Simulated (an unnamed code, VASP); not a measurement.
# Cross-check of AlN between VASP and the unnamed code, part 2 of 3

Wanted: the spread between two codes on one cell, functional and k mesh. The cell is taken from a series of runs on this material, whose earlier steps may have relaxed, scaled, displaced or heated it; both programs get it as it stands.

VASP 6.6.1 and the unnamed code.

So far: The structure; the unnamed code: dielectric response, PBEsol, pair 1.

## (3) VASP: dielectric response, PBEsol, pair 1

Level of this step: PBEsol; plane waves and PAW (Al, N) (VASP).

The same cell, functional and mesh now go to VASP, with its own data sets.

Lines of VASP's logs that name or quote its potential files are left out.

INCAR

```
SYSTEM = AlN
PREC = Accurate
ENCUT = 520
EDIFF = 1E-08
NELM = 120
ISMEAR = 0
SIGMA = 0.01
LREAL = .FALSE.
ALGO = Normal
GGA = PS
NBANDS = 14
LORBIT = 11
LWAVE = .FALSE.
LCHARG = .FALSE.
ISIF = 2
LEPSILON = .TRUE.
LASPH = .TRUE.
GGA_COMPAT = .FALSE.
EFERMI = MIDGAP
KPAR = 2
```

POSCAR

```
AlN
1.0
    3.1130000000      0.0000000000      0.0000000000
   -1.5565000000      2.6959370820      0.0000000000
    0.0000000000      0.0000000000      4.9810000000
Al N
2 2
Direct
    0.6666666667      0.3333333333      0.5000000000
    0.3333333333      0.6666666667      0.0000000000
    0.6666666667      0.3333333333      0.8800000000
    0.3333333333      0.6666666667      0.3800000000
```

KPOINTS

```
Automatic mesh
0
Gamma
8 8 5
0 0 0
```

Potentials, in the order of the species: Al and N (PBE family, release 64).

Launch:

```bash
$ mpirun -np 2 vasp_std
```

Numbers of over 12 decimals in the logs are rounded to 6 here.

The program printed:

```text
[banner, memory and clock lines left out]
running    2 mpi-ranks, on    1 nodes
 distrk:  each k-point on    1 cores,    2 groups
 distr:  one band on    1 cores,    1 groups

 POSCAR found type information on POSCAR AlN
 POSCAR found :  2 types and       4 ions
|                                                                             |
|               ----> ADVICE to this user running VASP <----                  |
|                                                                             |
|     You enforced a specific xc type in the INCAR file but a different       |
|     [... a line on the potential file left out ...]
|     I HOPE YOU KNOW WHAT YOU ARE DOING!                                     |
|                                                                             |

 LDA part: xc-table for (Slater+PW92), standard interpolation
 POSCAR, INCAR and KPOINTS ok, starting setup
 FFT: planning ... GRIDC
 FFT: planning ... GRID_SOFT
 FFT: planning ... GRID
 WAVECAR not read
 entering main loop
       N       E                     dE             d eps       ncg     rms          rms(c)
DAV:   1     0.422906837804E+02    0.42291E+02   -0.74476E+03   840   0.102E+03
DAV:   2    -0.321630365705E+02   -0.74454E+02   -0.69198E+02  1144   0.206E+02
DAV:   3    -0.357380533657E+02   -0.35750E+01   -0.35646E+01  1116   0.472E+01
DAV:   4    -0.357625622926E+02   -0.24509E-01   -0.24506E-01   954   0.448E+00
DAV:   5    -0.357628853491E+02   -0.32306E-03   -0.32304E-03  1128   0.519E-01    0.117E+01
DAV:   6    -0.313523129384E+02    0.44106E+01   -0.11938E+01  1050   0.255E+01    0.425E+00
DAV:   7    -0.313479746921E+02    0.43382E-02   -0.78931E-01   972   0.596E+00    0.288E+00
DAV:   8    -0.313173735626E+02    0.30601E-01   -0.93917E-02  1008   0.273E+00    0.553E-01
DAV:   9    -0.313106410528E+02    0.67325E-02   -0.22411E-02  1140   0.110E+00    0.251E-01
DAV:  10    -0.313110465445E+02   -0.40549E-03   -0.18889E-03   924   0.298E-01    0.166E-01
DAV:  11    -0.313109574744E+02    0.89070E-04   -0.17193E-04  1122   0.101E-01    0.356E-02
DAV:  12    -0.313109558638E+02    0.16106E-05   -0.64473E-06  1056   0.228E-02    0.576E-03
DAV:  13    -0.313109553095E+02    0.55430E-06   -0.34984E-06  1098   0.141E-02    0.424E-03
DAV:  14    -0.313109552790E+02    0.30522E-07   -0.23181E-07  1002   0.414E-03    0.148E-03
DAV:  15    -0.313109553074E+02   -0.28435E-07   -0.17735E-08  1010   0.107E-03    0.179E-04
DAV:  16    -0.313109553089E+02   -0.14830E-08   -0.75226E-10   666   0.306E-04
   1 F= -.31310955E+02 E0= -.31310955E+02  d E =0.000000E+00
 Linear response reoptimize wavefunctions to high precision
DAV:   1    -0.313109553121E+02   -0.31819E-08   -0.13164E-10   702   0.105E-04
DAV:   2    -0.313109553122E+02   -0.40700E-10   -0.19135E-11   624   0.426E-05
 Linear response G [H, r] |phi>, progress :
  Direction:   1
       N       E                     dE             d eps       ncg     rms
RMM:   1    -0.624974073864E+02   -0.62497E+02    0.88834E+01  2037   0.722E+01
RMM:   2    -0.542700137007E+02    0.82274E+01   -0.32434E+00  1402   0.151E+01
RMM:   3    -0.543147134062E+02   -0.44700E-01   -0.34154E-02  1514   0.156E+00
RMM:   4    -0.543161100053E+02   -0.13966E-02   -0.35404E-03  1626   0.237E-01
RMM:   5    -0.543158866739E+02    0.22333E-03   -0.45416E-04  1617   0.349E-02
RMM:   6    -0.543158484554E+02    0.38218E-04   -0.45305E-05  1679   0.633E-03
RMM:   7    -0.543158444816E+02    0.39738E-05   -0.52827E-06  1651   0.110E-03
RMM:   8    -0.543158442727E+02    0.20886E-06   -0.16263E-05  1567   0.301E-04
RMM:   9    -0.543158441409E+02    0.13184E-06   -0.11536E-05  1193   0.170E-04
RMM:  10    -0.543158440907E+02    0.50137E-07    0.68182E-06  1140   0.157E-04
RMM:  11    -0.543158440912E+02   -0.47304E-09    0.99993E-06  1111   0.158E-04
RMM:  12    -0.543158440890E+02    0.22473E-08    0.29007E-06  1082   0.158E-04
 Linear response G [H, r] |phi>, progress :
  Direction:   2
       N       E                     dE             d eps       ncg     rms
RMM:   1    -0.668131955407E+02   -0.66813E+02    0.16120E+01  1927   0.712E+01
RMM:   2    -0.623708407565E+02    0.44424E+01   -0.28732E+00  1407   0.140E+01
RMM:   3    -0.623993112330E+02   -0.28470E-01   -0.46442E-02  1491   0.148E+00
RMM:   4    -0.623989294147E+02    0.38182E-03   -0.15559E-03  1599   0.227E-01
RMM:   5    -0.623988661164E+02    0.63298E-04   -0.94377E-05  1611   0.325E-02
RMM:   6    -0.623988604271E+02    0.56893E-05   -0.13255E-05  1673   0.591E-03
RMM:   7    -0.623988592127E+02    0.12144E-05   -0.25817E-07  1663   0.992E-04
RMM:   8    -0.623988592240E+02   -0.11280E-07   -0.32311E-07  1546   0.276E-04
RMM:   9    -0.623988591487E+02    0.75315E-07   -0.23869E-07  1189   0.164E-04
RMM:  10    -0.623988591509E+02   -0.21522E-08    0.32485E-06  1144   0.155E-04
RMM:  11    -0.623988591490E+02    0.18707E-08   -0.55866E-07  1129   0.155E-04
RMM:  12    -0.623988591564E+02   -0.74429E-08   -0.13893E-06  1115   0.155E-04
 Linear response G [H, r] |phi>, progress :
  Direction:   3
       N       E                     dE             d eps       ncg     rms
RMM:   1    -0.661463682533E+02   -0.66146E+02    0.35651E+01  1924   0.708E+01
RMM:   2    -0.582976411379E+02    0.78487E+01   -0.30763E+00  1382   0.143E+01
RMM:   3    -0.583277165491E+02   -0.30075E-01   -0.35390E-02  1491   0.146E+00
[...]
RMM:   7    -0.583287221922E+02   -0.92606E-07    0.62780E-08  1604   0.100E-03
RMM:   8    -0.583287222073E+02   -0.15114E-07    0.81069E-07  1447   0.276E-04
RMM:   9    -0.583287222561E+02   -0.48785E-07   -0.35867E-07  1170   0.156E-04
RMM:  10    -0.583287222637E+02   -0.75797E-08    0.43419E-06  1075   0.145E-04
RMM:  11    -0.583287222643E+02   -0.62688E-09    0.62280E-06  1072   0.145E-04
RMM:  12    -0.583287222644E+02   -0.94168E-10    0.78029E-06  1007   0.145E-04
 Linear response to external field (no local field effect), progress :
  Direction:   1
       N       E                     dE             d eps       ncg     rms          rms(c)
RMM:   1    -0.348281765324E+00   -0.34828E+00   -0.11415E+00  1748   0.304E+00
RMM:   2    -0.358265421485E+00   -0.99837E-02   -0.46942E-03  1440   0.429E-01
RMM:   3    -0.358354460733E+00   -0.89039E-04   -0.80885E-05  1504   0.480E-02
RMM:   4    -0.358356421385E+00   -0.19607E-05   -0.22912E-06  1557   0.730E-03
RMM:   5    -0.358356467821E+00   -0.46436E-07   -0.79739E-08  1543   0.121E-03
RMM:   6    -0.358356468574E+00   -0.75306E-09   -0.12160E-08  1357   0.212E-04
 change of polarisation eV/A/(eV/A) component  1 :     0.717    -0.237    -0.072
 dielectric tensor                  component  1 :     4.102    -1.028    -0.311
 Linear response to external field (no local field effect), progress :
  Direction:   2
       N       E                     dE             d eps       ncg     rms          rms(c)
RMM:   1    -0.482093137125E+00   -0.48209E+00   -0.17418E+00  1713   0.327E+00
RMM:   2    -0.493130135950E+00   -0.11037E-01   -0.61100E-03  1424   0.450E-01
RMM:   3    -0.493243018935E+00   -0.11288E-03   -0.10247E-04  1496   0.515E-02
RMM:   4    -0.493245394095E+00   -0.23752E-05   -0.31600E-06  1545   0.772E-03
RMM:   5    -0.493245454213E+00   -0.60117E-07   -0.87411E-08  1539   0.130E-03
RMM:   6    -0.493245455554E+00   -0.13415E-08   -0.18915E-09  1315   0.226E-04
 change of polarisation eV/A/(eV/A) component  2 :    -0.237     0.986    -0.052
 dielectric tensor                  component  2 :    -1.028     5.270    -0.225
 Linear response to external field (no local field effect), progress :
  Direction:   3
       N       E                     dE             d eps       ncg     rms          rms(c)
RMM:   1    -0.436688464391E+00   -0.43669E+00   -0.16117E+00  1702   0.307E+00
RMM:   2    -0.447129784414E+00   -0.10441E-01   -0.46262E-03  1424   0.400E-01
RMM:   3    -0.447195929774E+00   -0.66145E-04   -0.69617E-05  1458   0.427E-02
RMM:   4    -0.447197334146E+00   -0.14044E-05   -0.15919E-06  1515   0.616E-03
RMM:   5    -0.447197364049E+00   -0.29903E-07   -0.38808E-08  1500   0.984E-04
RMM:   6    -0.447197365288E+00   -0.12392E-08   -0.12899E-10  1238   0.170E-04
 change of polarisation eV/A/(eV/A) component  3 :    -0.072    -0.052     0.894
 dielectric tensor                  component  3 :    -0.311    -0.225     4.872
 Linear response to external field, progress :
  Direction:   1
       N       E                     dE             d eps       ncg     rms          rms(c)
RMM:   1    -0.415372939230E+00   -0.41537E+00   -0.14435E+00  5340   0.312E+00
RMM:   2    -0.425703553185E+00   -0.10331E-01   -0.52692E-03  4420   0.430E-01    0.969E-01
RMM:   3    -0.415863556312E+00    0.98400E-02   -0.81893E-03  4409   0.557E-01    0.581E-01
RMM:   4    -0.435820328919E+00   -0.19957E-01   -0.12372E-02  4603   0.693E-01    0.820E-02
RMM:   5    -0.438902972225E+00   -0.30826E-02   -0.21576E-04  4728   0.110E-01    0.124E-02
RMM:   6    -0.439109217862E+00   -0.20625E-03   -0.28457E-06  4940   0.124E-02    0.528E-03
RMM:   7    -0.439294829826E+00   -0.18561E-03   -0.61071E-07  4855   0.598E-03    0.430E-04
RMM:   8    -0.439295434291E+00   -0.60446E-06   -0.76715E-08  5012   0.549E-04    0.177E-04
RMM:   9    -0.439293887755E+00    0.15465E-05   -0.26836E-07  4549   0.281E-04    0.262E-05
RMM:  10    -0.439294537825E+00   -0.65007E-06   -0.13088E-07  3178   0.540E-05    0.639E-06
 change of polarisation eV/A/(eV/A) component  1 :     0.809    -0.044     0.000
 dielectric tensor                  component  1 :     4.500    -0.189     0.000
 Linear response to external field, progress :
  Direction:   2
       N       E                     dE             d eps       ncg     rms          rms(c)
RMM:   1    -0.415899620165E+00   -0.41590E+00   -0.14488E+00  5394   0.309E+00
RMM:   2    -0.425701731084E+00   -0.98021E-02   -0.53589E-03  4437   0.426E-01    0.969E-01
RMM:   3    -0.415873023741E+00    0.98287E-02   -0.81950E-03  4409   0.556E-01    0.581E-01
RMM:   4    -0.435831888064E+00   -0.19959E-01   -0.12397E-02  4623   0.693E-01    0.819E-02
RMM:   5    -0.438893307876E+00   -0.30614E-02   -0.21595E-04  4727   0.110E-01    0.124E-02
RMM:   6    -0.439111764497E+00   -0.21846E-03   -0.29702E-06  4943   0.126E-02    0.529E-03
RMM:   7    -0.439295446884E+00   -0.18368E-03   -0.59078E-07  4895   0.604E-03    0.415E-04
RMM:   8    -0.439295453641E+00   -0.67577E-08   -0.76676E-09  5015   0.535E-04    0.179E-04
 change of polarisation eV/A/(eV/A) component  2 :    -0.117     0.809    -0.000
 dielectric tensor                  component  2 :    -0.506     4.500    -0.000
 Linear response to external field, progress :
  Direction:   3
       N       E                     dE             d eps       ncg     rms          rms(c)
RMM:   1    -0.436688464391E+00   -0.43669E+00   -0.16117E+00  1702   0.307E+00
RMM:   2    -0.447129784413E+00   -0.10441E-01   -0.46262E-03  1424   0.400E-01    0.981E-01
RMM:   3    -0.438676625642E+00    0.84532E-02   -0.71209E-03  1380   0.530E-01    0.589E-01
RMM:   4    -0.459144716964E+00   -0.20468E-01   -0.10630E-02  1439   0.657E-01    0.792E-02
RMM:   5    -0.461849320621E+00   -0.27046E-02   -0.14281E-04  1503   0.882E-02    0.232E-02
RMM:   6    -0.462518519267E+00   -0.66920E-03   -0.17350E-05  1513   0.278E-02    0.641E-03
RMM:   7    -0.462731142224E+00   -0.21262E-03   -0.96940E-07  1514   0.745E-03    0.146E-03
RMM:   8    -0.462746492465E+00   -0.15350E-04   -0.40641E-08  1557   0.142E-03    0.200E-04
RMM:   9    -0.462746380057E+00    0.11241E-06   -0.14421E-08  1558   0.306E-04    0.366E-05
RMM:  10    -0.462745712750E+00    0.66731E-06   -0.84013E-08  1116   0.602E-05    0.101E-05
RMM:  11    -0.462745656464E+00    0.56286E-07   -0.45121E-09  1006   0.561E-05    0.424E-06
 change of polarisation eV/A/(eV/A) component  3 :    -0.072    -0.052     0.855
 dielectric tensor                  component  3 :    -0.311    -0.226     4.702
 Born effective charges drift removed
```

Parts of OUTCAR (step 3):

```text
ion  position               nearest neighbor table
   1  0.667  0.333  0.500-   3 1.89   4 1.89   4 1.89   4 1.89   2 3.07   2 3.07   2 3.07   2 3.07
                             2 3.07   2 3.07
   2  0.333  0.667  0.000-   4 1.89   3 1.89   3 1.89   3 1.89   1 3.07   1 3.07   1 3.07   1 3.07
                             1 3.07   1 3.07
   3  0.667  0.333  0.880-   1 1.89   2 1.89   2 1.89   2 1.89
   4  0.333  0.667  0.380-   2 1.89   1 1.89   1 1.89   1 1.89

  LATTYP: Found a hexagonal cell.
 ALAT       =     3.1130000000
 C/A-ratio  =     1.6000642467

 Subroutine GETGRP returns: Found 12 space group operations
 (whereof  6 operations were pure point group operations)

The static configuration has the point symmetry C_3v.
 The point group associated with its full space group is C_6v.

 Found     30 irreducible k-points:

   k-points           NKPTS =     30   k-points in BZ     NKDIM =     30   number of bands    NBANDS=     14

   dimension x,y,z NGX =    24 NGY =   24 NGZ =   40
   dimension x,y,z NGXF=    48 NGYF=   48 NGZF=   80

   ENCUT  =  520.0 eV  38.22 Ry    6.18 a.u.   5.79  5.79  9.26*2*pi/ulx,y,z

   NELECT =      16.0000    total number of electrons

 k-points in reciprocal lattice and weights: Automatic mesh
   0.00000000  0.00000000  0.00000000       0.003
   0.12500000  0.00000000  0.00000000       0.019
   0.25000000  0.00000000  0.00000000       0.019
   0.37500000  0.00000000  0.00000000       0.019
   0.50000000  0.00000000  0.00000000       0.009
   0.12500000  0.12500000  0.00000000       0.019
   0.25000000  0.12500000  0.00000000       0.038
   0.37500000  0.12500000  0.00000000       0.038
   0.25000000  0.25000000  0.00000000       0.019
[...]
0.25000000  0.25000000  0.40000000       0.038
   0.37500000  0.25000000  0.40000000       0.038

 average (electrostatic) potential at core
       1 -71.3770       2 -71.3770       3 -60.0103       4 -60.0103

  Total       -0.0717933     -0.0717933      0.3189564      0.0000000      0.0000000      0.0000000
  in kB       -2.7516243     -2.7516243     12.2246515      0.0000000      0.0000000      0.0000000
  external PRESSURE =       2.2404676 kB  Pullay stress =       0.0000000 kB

  energy-cutoff  :      520.00
  volume of cell :       41.80
      direct lattice vectors                 reciprocal lattice vectors
     3.113000000  0.000000000  0.000000000     0.321233537  0.185464269  0.000000000
    -1.556500000  2.695937082  0.000000000     0.000000000  0.370928538  0.000000000
     0.000000000  0.000000000  4.981000000     0.000000000  0.000000000  0.200762899

 POSITION                                       TOTAL-FORCE (eV/Angst)
 -----------------------------------------------------------------------------------
      1.55650      0.89865      2.49050        -0.000000      0.000000     -0.132068
     -0.00000      1.79729      0.00000         0.000000     -0.000000     -0.132068
      1.55650      0.89865      4.38328         0.000000     -0.000000      0.132068
     -0.00000      1.79729      1.89278        -0.000000      0.000000      0.132068
 -----------------------------------------------------------------------------------
    total drift:                               -0.000000     -0.000000      0.000389

 MACROSCOPIC STATIC DIELECTRIC TENSOR (including local field effects in DFT)
 ------------------------------------------------------
           4.500225    -0.000000     0.000000
           0.000000     4.500225     0.000000
           0.000000     0.000000     4.701629
 ------------------------------------------------------

 PIEZOELECTRIC TENSOR (including local field effects)  for field in x, y, z        (C/m^2)
          XX          YY          ZZ          XY          YZ          ZX
  --------------------------------------------------------------------------------
  x     0.00000    -0.00000     0.00000     0.00000     0.00000     0.33863
  y     0.00000    -0.00000    -0.00000     0.00000     0.33863     0.00000
  z     0.25787     0.25787    -0.38528     0.00000     0.00000    -0.00000

 BORN EFFECTIVE CHARGES (including local field effects) (in |e|, cummulative output)
 ---------------------------------------------------------------------------------
 ion    1
    1     2.51377    -0.00000     0.00000
    2     0.00000     2.51377     0.00000
    3     0.00000     0.00000     2.66962
 ion    2
    1     2.51377     0.00000     0.00000
    2     0.00000     2.51377    -0.00000
    3     0.00000    -0.00000     2.66962
 ion    3
    1    -2.51377     0.00000    -0.00000
    2     0.00000    -2.51377     0.00000
    3     0.00000     0.00000    -2.66962
 ion    4
    1    -2.51377     0.00000     0.00000
    2    -0.00000    -2.51377     0.00000
    3     0.00000    -0.00000    -2.66962
```

## (4) Side by side

Known differences besides the potentials themselves: fixed occupations in the unnamed code, narrow Gaussian smearing in VASP; VASP's response is taken on the typed mesh, the unnamed code refines its own for the field response alone; the cutoff is 420 eV in the unnamed code and 520 eV in VASP; the unnamed code makes its cores anew for this functional, VASP keeps those of its PBE data sets. Total energies have different zeros and are not compared.

Both answers:

```
quantity  unnamed  VASP  difference
   ε∞ xx    4.50  4.50     +0.03 %
   ε∞ yy    4.50  4.50     +0.03 %
   ε∞ zz    4.71  4.70     +0.15 %
```

[end of part 2 of 3]

[Lines on the potential files, build, host, timing and source positions are cut from VASP's logs without a mark.]

[Logs are printed without paths, hosts, clocks, repeated set-up lines and the standing remarks that a program may print on its own settings, such as how far it seeks lower states.]

[Hosts, paths, dates, database ids (printed as entryN), source tags and the programs' standing remarks are cut or masked in the printed files.]

[VASP runs that did not converge can be left out without a line of their own.]
